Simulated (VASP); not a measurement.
# Ti3Zn (Pm-3m) in VASP: a series of runs, part 2 of 2

VASP 6.6.1. The steps go on from the part before.

## (4) Single point, PBEsol

This run uses another cell than the first one, of 16.21 Å³/atom.

Contents of INCAR:

```
PREC     = Accurate       # precision mode
ENCUT    = 520            # plane-wave cutoff, eV
EDIFF    = 1E-6           # SCF threshold, eV
ISMEAR   = -1             # smearing method
SIGMA    = 0.1            # smearing width, eV
LREAL    = False          # projectors in reciprocal space
LASPH    = True           # aspherical terms in the spheres
NELM     = 60             # most SCF steps
ALGO     = Normal         # electronic algorithm
ISIF     = 2              # what is computed and relaxed
LWAVE    = False          # write WAVECAR
LCHARG   = False          # write CHGCAR
GGA      = PS             # functional
NBANDS   = 32             # bands
```

Contents of KPOINTS:

```
regular mesh
0
Gamma
  6 6 6
```

Contents of POSCAR:

```
Ti3Zn
1.0
    4.0170535091      0.0000000000      0.0000000000
    0.0000000000      4.0170535091      0.0000000000
    0.0000000000      0.0000000000      4.0170535091
Ti Zn
3 1
Direct
    0.0000000000      0.5000000000      0.5000000000
    0.5000000000      0.0000000000      0.5000000000
    0.5000000000      0.5000000000      0.0000000000
    0.0000000000      0.0000000000      0.0000000000
```

Launch:

```
cat potpaw_PBE.64/Ti_sv/POTCAR potpaw_PBE.64/Zn/POTCAR > POTCAR
mpirun -np 1 vasp_std > vasp.out
```

Wall time 47 s (1 thread of AMD EPYC 7R43 (Zen 3), shared host); peak memory 0.15 GiB.

It converged, with:

- Free energy: -27.1590 eV
- Pressure: -4.5 GPa
- Band gap on the k mesh: zero (bands 24 and 25 overlap by 0.33 eV)

Levels at points of the mesh, in eV from the Fermi level:
| k point | band 20 | band 21 | band 22 | band 23 | band 24 | band 25 | band 26 | band 27 | band 28 | band 29 |
| --- | --- | --- | --- | --- | --- | --- | --- | --- | --- | --- |
| (0.00, 0.00, 0.00) | -1.04 | -1.04 | -0.92 | -0.92 | -0.92 | 1.95 | 1.95 | 1.95 | 2.11 | 2.11 |
| (0.50, 0.00, 0.00) | -1.84 | -0.88 | -0.88 | -0.62 | 0.22 | 0.69 | 0.69 | 1.16 | 1.54 | 1.75 |
| (0.50, 0.50, 0.00) | -2.73 | -1.34 | -1.06 | -0.29 | -0.08 | -0.08 | 0.90 | 0.90 | 1.77 | 1.79 |
| (0.50, 0.50, 0.50) | -1.62 | -1.62 | -0.35 | -0.35 | -0.35 | 0.78 | 0.78 | 0.78 | 0.98 | 2.03 |

Caveat: the cell is stretched beyond the rest volume of this level; the PAW data sets were made with another functional, which shifts forces and pressure a little.

## (5) Single point, PBEsol

This run uses another cell than the first one, of 16.69 Å³/atom.

Contents of INCAR:

```
ALGO = Normal
EDIFF = 1E-6
ENCUT = 520
GGA = PS
ISIF = 2
ISMEAR = -1
LASPH = True
LCHARG = False
LREAL = False
LWAVE = False
NBANDS = 32
NELM = 100
PREC = Accurate
SIGMA = 0.1
```

Contents of KPOINTS:

```
k-points
0
Gamma
  6 6 6
```

Contents of POSCAR:

```
Ti3Zn
1.0
    4.0564388982      0.0000000000      0.0000000000
    0.0000000000      4.0564388982      0.0000000000
    0.0000000000      0.0000000000      4.0564388982
Ti Zn
3 1
Direct
    0.0000000000      0.5000000000      0.5000000000
    0.5000000000      0.0000000000      0.5000000000
    0.5000000000      0.5000000000      0.0000000000
    0.0000000000      0.0000000000      0.0000000000
```

Launch:

```
cat potpaw_PBE.64/Ti_sv/POTCAR potpaw_PBE.64/Zn/POTCAR > POTCAR
mpirun -np 1 vasp_std > vasp.out
```

It took 47 s on 1 thread of AMD EPYC 7R43 (Zen 3), shared host; peak memory 0.15 GiB.

It converged, with:

| Item | Value |
| --- | --- |
| Free energy | -27.0881 eV |
| Pressure | -7.3 GPa |
| Band gap on the k mesh | zero (bands 24 and 25 overlap by 0.33 eV) |

Levels at points of the mesh, in eV from the Fermi level:
```
           k point  band 22  band 23  band 24  band 25  band 26  band 27
(0.00, 0.00, 0.00)    -0.88    -0.88    -0.88     1.87     1.87     1.87
(0.50, 0.00, 0.00)    -0.85    -0.58     0.21     0.66     0.66     1.12
(0.50, 0.50, 0.00)    -1.00    -0.28    -0.07    -0.07     0.87     0.87
(0.50, 0.50, 0.50)    -0.37    -0.37    -0.37     0.76     0.76     0.76
```

Caveat: the cell is stretched beyond the rest volume of this level; the PAW data sets were made with another functional, which shifts forces and pressure a little.

## (6) Single point, PBEsol

This run uses another cell than the first one, of 17.17 Å³/atom.

INCAR: that of step 5 with these lines changed.

```diff
@@ -7,4 +7,6 @@
 LASPH = True
-LCHARG = False
+LCHARG = True
+LELF = True
 LREAL = False
+LVHAR = True
 LWAVE = False
```

KPOINTS is that of step 5.

Contents of POSCAR:

```
Ti3Zn
1.0
    4.0950739749      0.0000000000      0.0000000000
    0.0000000000      4.0950739749      0.0000000000
    0.0000000000      0.0000000000      4.0950739749
Ti Zn
3 1
Direct
    0.0000000000      0.5000000000      0.5000000000
    0.5000000000      0.0000000000      0.5000000000
    0.5000000000      0.5000000000      0.0000000000
    0.0000000000      0.0000000000      0.0000000000
```

Potentials or basis: VASP PAW PBE potentials, release 64 (Ti_sv, Zn).

Launch:

```
cat potpaw_PBE.64/Ti_sv/POTCAR potpaw_PBE.64/Zn/POTCAR > POTCAR
mpirun -np 1 vasp_std > vasp.out
```

Wall time 51 s (1 thread of AMD EPYC 7R43 (Zen 3), shared host); peak memory 0.15 GiB.

It converged, with:

* Free energy: -26.9863 eV
* Pressure: -9.7 GPa
* Band gap on the k mesh: zero (bands 24 and 25 overlap by 0.34 eV)

Levels at points of the mesh, in eV from the Fermi level:
| k point | band 22 | band 23 | band 24 | band 25 | band 26 | band 27 |
| --- | --- | --- | --- | --- | --- | --- |
| (0.00, 0.00, 0.00) | -0.84 | -0.84 | -0.84 | 1.80 | 1.80 | 1.80 |
| (0.50, 0.00, 0.00) | -0.82 | -0.55 | 0.20 | 0.63 | 0.63 | 1.09 |
| (0.50, 0.50, 0.00) | -0.95 | -0.27 | -0.05 | -0.05 | 0.84 | 0.84 |
| (0.50, 0.50, 0.50) | -0.38 | -0.38 | -0.38 | 0.74 | 0.74 | 0.74 |

Caveat: the cell is stretched beyond the rest volume of this level; the PAW data sets were made with another functional, which shifts forces and pressure a little.

## (7) The runs side by side

```tsv
cell	gap on the mesh (eV)	pressure (GPa)
a = 3.936 Å, 4 atoms	none	2.5
a = 3.977 Å, 4 atoms	none	-1.3
a = 4.017 Å, 4 atoms	none	-4.5
a = 4.056 Å, 4 atoms	none	-7.3
a = 4.095 Å, 4 atoms	none	-9.7
```

Alike in all rows: task single point; level PBEsol; potentials or basis VASP PAW PBE potentials, release 64 (Ti_sv, Zn); no spin polarisation; k mesh 6 × 6 × 6; cutoff (eV) 520; smearing fermi-dirac 0.1 eV.

Caveats: the PAW data sets were made with another functional, which shifts forces and pressure a little; the cell is stretched beyond the rest volume of this level (at least some runs).

Absolute energies hang on the potentials; compare differences alone.
